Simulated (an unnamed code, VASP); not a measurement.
# Ti8O15 (V_O): VASP beside the unnamed code, part 2 of 2

One calculation is typed for both programs; each brings its own data sets. How far apart do they land? The cell is taken from a series of runs on this material, whose earlier steps may have relaxed, scaled, displaced or heated it; both programs get it as it stands.

VASP 6.6.1 and the unnamed code.

So far: Set-up; the unnamed code: single point, HSE06.

In doubt: where a d or f shell is part filled, a hybrid can land on a higher state (step 2), so the values of those runs are not to be relied on.

## 3. VASP: single point, HSE06

Level of this step: HSE06, spin-polarised from a ferromagnetic start; plane waves and PAW (Ti_sv, O) (VASP).

The same cell, functional and mesh now go to VASP, with its own data sets.

Lines of VASP's logs that name or quote its potential files are left out.

The run reads the wave functions of an earlier VASP run, which isn't shown here.

INCAR reads:

```
SYSTEM = Ti8O15
PREC = Accurate
ENCUT = 520
EDIFF = 1E-06
NELM = 100
ISMEAR = 0
SIGMA = 0.01
LREAL = Auto
ALGO = Normal
LHFCALC = .TRUE.
AEXX = 0.25
GGA = PE
HFSCREEN = 0.208
LASPH = .TRUE.
NELECT = 185
NBANDS = 128
ISPIN = 2
MAGMOM = 0 0 0.03 0.04 0 0 0.09 0.31 -0 -0 -0 0.01 -0 0.02 -0.01 0 0 0 -0 -0.01 -0.01 -0.01 -0
LMAXMIX = 4
PRECFOCK = Fast
LORBIT = 11
LWAVE = .FALSE.
LCHARG = .FALSE.
ISIF = 2
NUPDOWN = 1
```

POSCAR reads:

```
Ti8O15
1.0
    0.0000000000     -7.5984101498      0.0000000000
    7.5984101498      0.0000000000      0.0000000000
   -1.8996025374      1.8996025374      4.8488570437
Ti O
8 15
Direct
    0.0008524836      0.0115211589      0.0093101496
    0.3727256343      0.1152152333      0.4916768854
    0.9916858024      0.5057100688      0.9998001844
    0.3558155421      0.6241458506      0.4929179482
    0.5019992804      0.0025858298      0.0035659944
    0.8702630788      0.1148868305      0.5030225694
    0.4996090349      0.4956804728      0.9753638656
    0.8813750048      0.6228398798      0.5169366126
    0.4785584982      0.2176616497      0.8990998622
    0.1023017561      0.1238084603      0.4172633719
    0.2727512129      0.0000969760      0.0848087267
    0.4150235227      0.3968903534      0.5792569970
    0.4836541822      0.7238477033      0.9004009836
    0.1021301511      0.5923231356      0.4205537259
    0.2995241033      0.5266606014      0.1089119883
    0.4114913872      0.8889109424      0.5741886984
    0.0026461861      0.2262342790      0.9093041038
    0.6015845404      0.1148586302      0.4042822833
    0.7778999715      0.0052041467      0.0956161709
    0.8590424065      0.4034030617      0.5999185354
    0.9992164415      0.7255293065      0.9266659958
    0.7724037331      0.5264067027      0.1133912055
    0.8631074020      0.8929641902      0.5941051734
```

KPOINTS reads:

```
Automatic mesh
0
Gamma
1 1 1
0 0 0
```

Potentials, in the order of the species: Ti_sv and O (PBE family, release 64).

Started as:

```
export OMP_NUM_THREADS=3
mpirun -np 1 vasp_gam
```

Numbers of over 12 decimals in the logs are rounded to 6 here.

Log:

```text
[banner, memory and clock lines left out]
running    1 mpi-ranks, on    1 nodes
 distrk:  each k-point on    1 cores,    1 groups
 distr:  one band on    1 cores,    1 groups
 Offloading initialized ...    1 GPUs detected
 POSCAR found type information on POSCAR TiO
 POSCAR found :  2 types and      23 ions
 LDA part: xc-table for (Slater+PW92), standard interpolation
 found WAVECAR, reading the header
 POSCAR, INCAR and KPOINTS ok, starting setup
 FFT: planning ... GRIDC
 FFT: planning ... GRID_SOFT
 FFT: planning ... GRID
 reading WAVECAR
 the WAVECAR file was read successfully
 initial charge from wavefunction
 entering main loop
       N       E                     dE             d eps       ncg     rms          rms(c)
DAV:   1    -0.261956395185E+03   -0.26196E+03   -0.70748E+00   560   0.141E+01    0.899E+00
DAV:   2    -0.260944650310E+03    0.10117E+01   -0.26160E+00   680   0.112E+01    0.247E+00
DAV:   3    -0.261079777719E+03   -0.13513E+00   -0.49236E-01   720   0.278E+00    0.212E+00
DAV:   4    -0.261035167329E+03    0.44610E-01   -0.17755E-01   680   0.204E+00    0.941E-01
DAV:   5    -0.261043607667E+03   -0.84403E-02   -0.27696E-02   600   0.664E-01    0.550E-01
DAV:   6    -0.261041980291E+03    0.16274E-02   -0.57556E-03   720   0.424E-01    0.306E-01
DAV:   7    -0.261042413770E+03   -0.43348E-03   -0.18574E-03   656   0.189E-01    0.208E-01
DAV:   8    -0.261042380149E+03    0.33621E-04   -0.58426E-04   704   0.135E-01    0.126E-01
DAV:   9    -0.261042406329E+03   -0.26179E-04   -0.12468E-04   632   0.473E-02    0.766E-02
DAV:  10    -0.261042413897E+03   -0.75683E-05   -0.42112E-05   712   0.267E-02    0.469E-02
DAV:  11    -0.261042421236E+03   -0.73391E-05   -0.14776E-05   624   0.158E-02    0.292E-02
DAV:  12    -0.261042425656E+03   -0.44194E-05   -0.53122E-06   536   0.877E-03    0.179E-02
DAV:  13    -0.261042428344E+03   -0.26885E-05   -0.23905E-06   392   0.576E-03    0.107E-02
DAV:  14    -0.261042429996E+03   -0.16522E-05   -0.16933E-06   400   0.477E-03    0.660E-03
DAV:  15    -0.261042430964E+03   -0.96826E-06   -0.88272E-07   344   0.338E-03
   1 F= -.26104243E+03 E0= -.26104243E+03  d E =-.116219-117  mag=     1.0000
```

Parts of OUTCAR (step 3):

```text
NELECT = 185

 ion  position               nearest neighbor table
   1  0.001  0.012  0.009-  17 1.90  19 1.92  11 1.97  10 1.98  23 2.03  21 2.06
   2  0.373  0.115  0.492-  16 1.92  10 1.96  18 1.96  11 1.98   9 1.98  12 2.03
   3  0.992  0.506  1.000-  21 1.85  20 1.95  22 1.96  17 2.02  14 2.05  15 2.20
   4  0.356  0.624  0.493-  14 1.83  15 1.89  16 1.92  12 1.96  13 1.99
   5  0.502  0.003  0.004-   9 1.90  11 1.94  18 1.95  19 1.98  13 1.99  16 2.09
   6  0.870  0.115  0.503-  18 1.92  23 1.92  19 1.98  10 1.98  17 1.99  20 2.08
   7  0.500  0.496  0.975-  15 1.89  13 1.91  12 1.92  22 1.93   9 2.00
   8  0.881  0.623  0.517-  20 1.90  14 1.92  22 1.96  23 1.96  21 1.99
   9  0.479  0.218  0.899-   5 1.90   2 1.98   7 2.00
  10  0.102  0.124  0.417-   2 1.96   1 1.98   6 1.98
  11  0.273  0.000  0.085-   5 1.94   1 1.97   2 1.98
  12  0.415  0.397  0.579-   7 1.92   4 1.96   2 2.03
  13  0.484  0.724  0.900-   7 1.91   4 1.99   5 1.99
  14  0.102  0.592  0.421-   4 1.83   8 1.92   3 2.05
  15  0.300  0.527  0.109-   4 1.89   7 1.89   3 2.20
  16  0.411  0.889  0.574-   4 1.92   2 1.92   5 2.09
  17  0.003  0.226  0.909-   1 1.90   6 1.99   3 2.02
  18  0.602  0.115  0.404-   6 1.92   5 1.95   2 1.96
  19  0.778  0.005  0.096-   1 1.92   6 1.98   5 1.98
  20  0.859  0.403  0.600-   8 1.90   3 1.95   6 2.08
  21  0.999  0.726  0.927-   3 1.85   8 1.99   1 2.06
  22  0.772  0.526  0.113-   7 1.93   8 1.96   3 1.96
  23  0.863  0.893  0.594-   6 1.92   8 1.96   1 2.03

  LATTYP: Found a base centered monoclinic cell.
 ALAT       =    10.7457746863
 B/A-ratio  =     1.0000000000
 C/A-ratio  =     0.5158604145
 COS(beta)  =    -0.4846272227

 Subroutine GETGRP returns: Found  1 space group operations
 (whereof  1 operations were pure point group operations)

The static configuration has the point symmetry C_1 .

 Found      1 irreducible k-points:

   k-points           NKPTS =      1   k-points in BZ     NKDIM =      1   number of bands    NBANDS=    128

   dimension x,y,z NGX =    60 NGY =   60 NGZ =   42
   dimension x,y,z NGXF=   120 NGYF=  120 NGZF=   84

   ENCUT  =  520.0 eV  38.22 Ry    6.18 a.u.  14.13 14.13 10.31*2*pi/ulx,y,z

 k-points in reciprocal lattice and weights: Automatic mesh
   0.00000000  0.00000000  0.00000000       1.000

  exchange ACFDT corr.  =         0.00000000  see jH, gK, PRB 81, 115126

 average (electrostatic) potential at core
       1 -72.7273       2 -72.6847       3 -72.9279       4 -72.5004       5 -72.6441
       6 -72.7867       7 -72.4603       8 -71.9186       9 -64.4218      10 -64.4588
      11 -64.3877      12 -64.4406      13 -64.3685      14 -64.9979      15 -64.7966
      16 -64.3531      17 -64.5958      18 -64.4315      19 -64.4424      20 -64.5419
      21 -64.5562      22 -64.8011      23 -64.5634

 E-fermi :   1.9100

 spin component 1
 k-point     1 :       0.0000    0.0000    0.0000
  band No.  band energies     occupation
    ...
     90       1.3923      1.00000
     91       1.5408      1.00000
     92       1.7393      1.00000
     93       4.5367      1.00000
     94       6.1965      0.00000
     95       6.4983      0.00000
     96       6.5431      0.00000
     97       6.6979      0.00000
     98       6.8247      0.00000
     99       6.8827      0.00000
    ...

 spin component 2
 k-point     1 :       0.0000    0.0000    0.0000
  band No.  band energies     occupation
    ...
     88       1.1756      1.00000
     89       1.2975      1.00000
     90       1.3911      1.00000
     91       1.5471      1.00000
     92       1.7376      1.00000
     93       6.2413      0.00000
     94       6.5213      0.00000
     95       6.5721      0.00000
     96       6.8084      0.00000
     97       6.8386      0.00000
    ...

  Total      -31.4177749    -24.5732034    -15.0303994     -0.1223812     -0.5468818      0.5191482
  in kB     -179.8047503   -140.6330880    -86.0193700     -0.7003909     -3.1298188      2.9710989
  external PRESSURE =    -135.4857361 kB  Pullay stress =       0.0000000 kB

  energy-cutoff  :      520.00
  volume of cell :      279.95
      direct lattice vectors                 reciprocal lattice vectors
     0.000000000 -7.598410150  0.000000000     0.000000000 -0.131606478  0.051558542
     7.598410150  0.000000000  0.000000000     0.131606478  0.000000000  0.051558542
    -1.899602537  1.899602537  4.848857044    -0.000000000  0.000000000  0.206234168

 POSITION                                       TOTAL-FORCE (eV/Angst)
 -----------------------------------------------------------------------------------
      0.06986      0.01121      0.04514        -0.098500      0.066671     -0.021541
     -0.05854     -1.89813      2.38407        -0.053263     -0.145593     -0.033616
      1.94337     -5.63601      4.84789         0.100798      0.215802     -0.157820
      3.80617     -1.76728      2.39009        -0.043975      0.394730     -0.023607
      0.01287     -3.80762      0.01729        -0.022459     -0.027755      0.057200
     -0.08259     -5.65707      2.43908         0.002909      0.042362     -0.032255
      1.91358     -1.94343      4.72940         0.073892     -0.286840     -0.349738
      3.75062     -5.71507      2.50655        -0.020369      0.203658      0.066465
     -0.05405     -1.92835      4.35961        -0.008160      0.022247     -0.188122
      0.14811      0.01530      2.02325        -0.137649     -0.038528     -0.224537
     -0.16037     -1.91137      0.41123         0.161236     -0.058743      0.265388
      1.91538     -2.05316      2.80873         0.082364      0.118826      0.300243
      3.78969     -1.96460      4.36592        -0.128023      0.057093     -0.184331
      3.70183      0.02286      2.03920         0.131040     -0.561594     -0.202871
      3.79489     -2.06902      0.52810         0.017184     -0.098441      0.398452
      5.66358     -2.03595      2.78416         0.013291      0.143830      0.117399
     -0.00830      1.70721      4.40909        -0.031153      0.183681     -0.149676
      0.10477     -3.80311      1.96031        -0.129188      0.081109     -0.257770
     -0.14209     -5.72917      0.46363         0.137098     -0.015255      0.221171
      1.92562     -5.38775      2.90892        -0.133931     -0.203043      0.343891
      3.75257     -5.83216      4.49327        -0.206617      0.134074      0.027202
      3.78446     -5.65364      0.54982         0.012066     -0.005865     -0.215744
      5.65654     -5.42968      2.88073         0.281409     -0.222426      0.244216
 -----------------------------------------------------------------------------------
    total drift:                                0.004771      0.012913      0.025817

  FREE ENERGIE OF THE ION-ELECTRON SYSTEM (eV)
  ---------------------------------------------------
  free  energy   TOTEN  =      -261.0424309645 eV

  energy  without entropy=     -261.0424309645  energy(sigma->0) =     -261.04243096

 total charge
# of ion       s       p       d       tot
------------------------------------------
    1        2.212   6.284   1.599  10.095
    2        2.217   6.288   1.584  10.089
    3        2.207   6.261   1.601  10.069
    4        2.232   6.293   1.691  10.216
    5        2.212   6.282   1.594  10.089
    6        2.210   6.276   1.588  10.074
    7        2.221   6.267   1.665  10.152
    8        2.205   6.256   1.702  10.164
    9        1.572   3.525   0.000   5.097
   10        1.572   3.510   0.000   5.082
   11        1.574   3.514   0.000   5.088
   12        1.574   3.508   0.000   5.082
   13        1.574   3.519   0.000   5.092
   14        1.578   3.544   0.000   5.122
   15        1.575   3.502   0.000   5.078
   16        1.571   3.518   0.000   5.090
   17        1.574   3.516   0.000   5.090
   18        1.576   3.529   0.000   5.105
   19        1.574   3.522   0.000   5.096
   20        1.575   3.502   0.000   5.077
   21        1.576   3.511   0.000   5.087
   22        1.572   3.521   0.000   5.093
   23        1.572   3.510   0.000   5.082
--------------------------------------------------
tot         41.326 102.959  13.025 157.310

 magnetization (x)
# of ion       s       p       d       tot
------------------------------------------
    1        0.000  -0.000   0.001   0.001
    2        0.000  -0.000   0.003   0.003
    3        0.006   0.000   0.049   0.055
    4        0.003   0.006   0.055   0.063
    5        0.000  -0.000   0.002   0.002
    6       -0.000  -0.000   0.000  -0.000
    7        0.004   0.011   0.117   0.132
    8        0.011   0.013   0.395   0.419
    9       -0.000  -0.001   0.000  -0.002
   10        0.000  -0.000   0.000  -0.000
   11       -0.000  -0.001   0.000  -0.001
   12        0.002   0.003   0.000   0.005
   13       -0.000  -0.003   0.000  -0.003
   14        0.005   0.016   0.000   0.021
   15       -0.000  -0.008   0.000  -0.008
   16        0.001   0.001   0.000   0.001
   17        0.000   0.002   0.000   0.002
   18        0.000   0.001   0.000   0.001
   19        0.000  -0.000   0.000  -0.000
   20       -0.000  -0.013   0.000  -0.013
   21       -0.000  -0.009   0.000  -0.009
   22       -0.000  -0.017   0.000  -0.017
   23       -0.000  -0.003   0.000  -0.003
--------------------------------------------------
tot          0.029  -0.004   0.623   0.648
```

The magnetic state follows from one typed start and may not be the lowest. The cell is charged against a uniform background.

The run ends at a pressure of -13.55 GPa, with forces up to 0.61 eV/Å.

## 4. Side by side

Known differences besides the potentials themselves: exact exchange at q = 0 is treated differently, which shows on coarse meshes; VASP keeps PBE cores, the unnamed code makes them for the functional; fixed occupations in the unnamed code, narrow Gaussian smearing in VASP; the cutoff is 420 eV in the unnamed code and 520 eV in VASP (PREC = Accurate, projectors in real space); VASP takes a coarser grid for exact exchange (PRECFOCK = Fast); site moments are counted in spheres of each program's own size. Total energies have different zeros and are not compared.

The two programs side by side:

```csv
quantity,unnamed code,VASP,difference
"total moment, fixed by the input (μB)",1.00,1.00,0.00
moment on Ti8 (μB),0.31,0.42,-0.11
moment on Ti7 (μB),0.09,0.13,-0.05
moment on Ti4 (μB),0.04,0.06,-0.02
moment on Ti3 (μB),0.03,0.06,-0.02
```

Forces on 8 of the 23 atoms, those with the largest forces and the largest differences (eV/Å; atoms numbered as in POSCAR):

```csv
atom,"unnamed code x, y, z","VASP x, y, z"
Ti3,"0.161, 0.239, -0.201","0.101, 0.216, -0.158"
Ti4,"-0.027, 0.514, -0.022","-0.044, 0.395, -0.024"
Ti7,"0.084, -0.330, -0.383","0.074, -0.287, -0.350"
O12,"0.086, 0.137, 0.347","0.082, 0.119, 0.300"
O14,"0.145, -0.672, -0.225","0.131, -0.562, -0.203"
O15,"0.010, -0.140, 0.432","0.017, -0.098, 0.398"
O20,"-0.126, -0.224, 0.388","-0.134, -0.203, 0.344"
O23,"0.298, -0.242, 0.262","0.281, -0.222, 0.244"
```

The forces differ by 31 meV/Å r.m.s., which is 17.2 % of the r.m.s. force of 0.178 eV/Å (both taken over all components). The cell carries a charge of +1 e against a uniform background, so its pressure also hangs on how the neutralising background is counted, and in a defect's cell a gap may be the spacing between its levels.

## 5. Summary of results

| Item | Value |
| --- | --- |
| r.m.s. force difference (single point, HSE06) | 31 meV/Å |

**Reading.** The r.m.s. force difference is 31 meV/Å (single point, HSE06), beyond the 12 meV/Å picked in this series as the mark of a large difference. What causes the difference of the single point, HSE06 pair stays open here. Such differences can come from data sets, numerical settings and the points named under the comparisons, not from the functional's error against experiment.

[Lines on the potential files, build, host, timing and source positions are cut from VASP's logs without a mark.]

[Logs are printed without paths, hosts, clocks, repeated set-up lines and the standing remarks that a program may print on its own settings, such as how far it seeks lower states.]

[Hosts, paths, dates, database ids (printed as entryN), source tags and the programs' standing remarks are cut or masked in the printed files.]

[VASP runs that did not converge can be left out without a line of their own.]
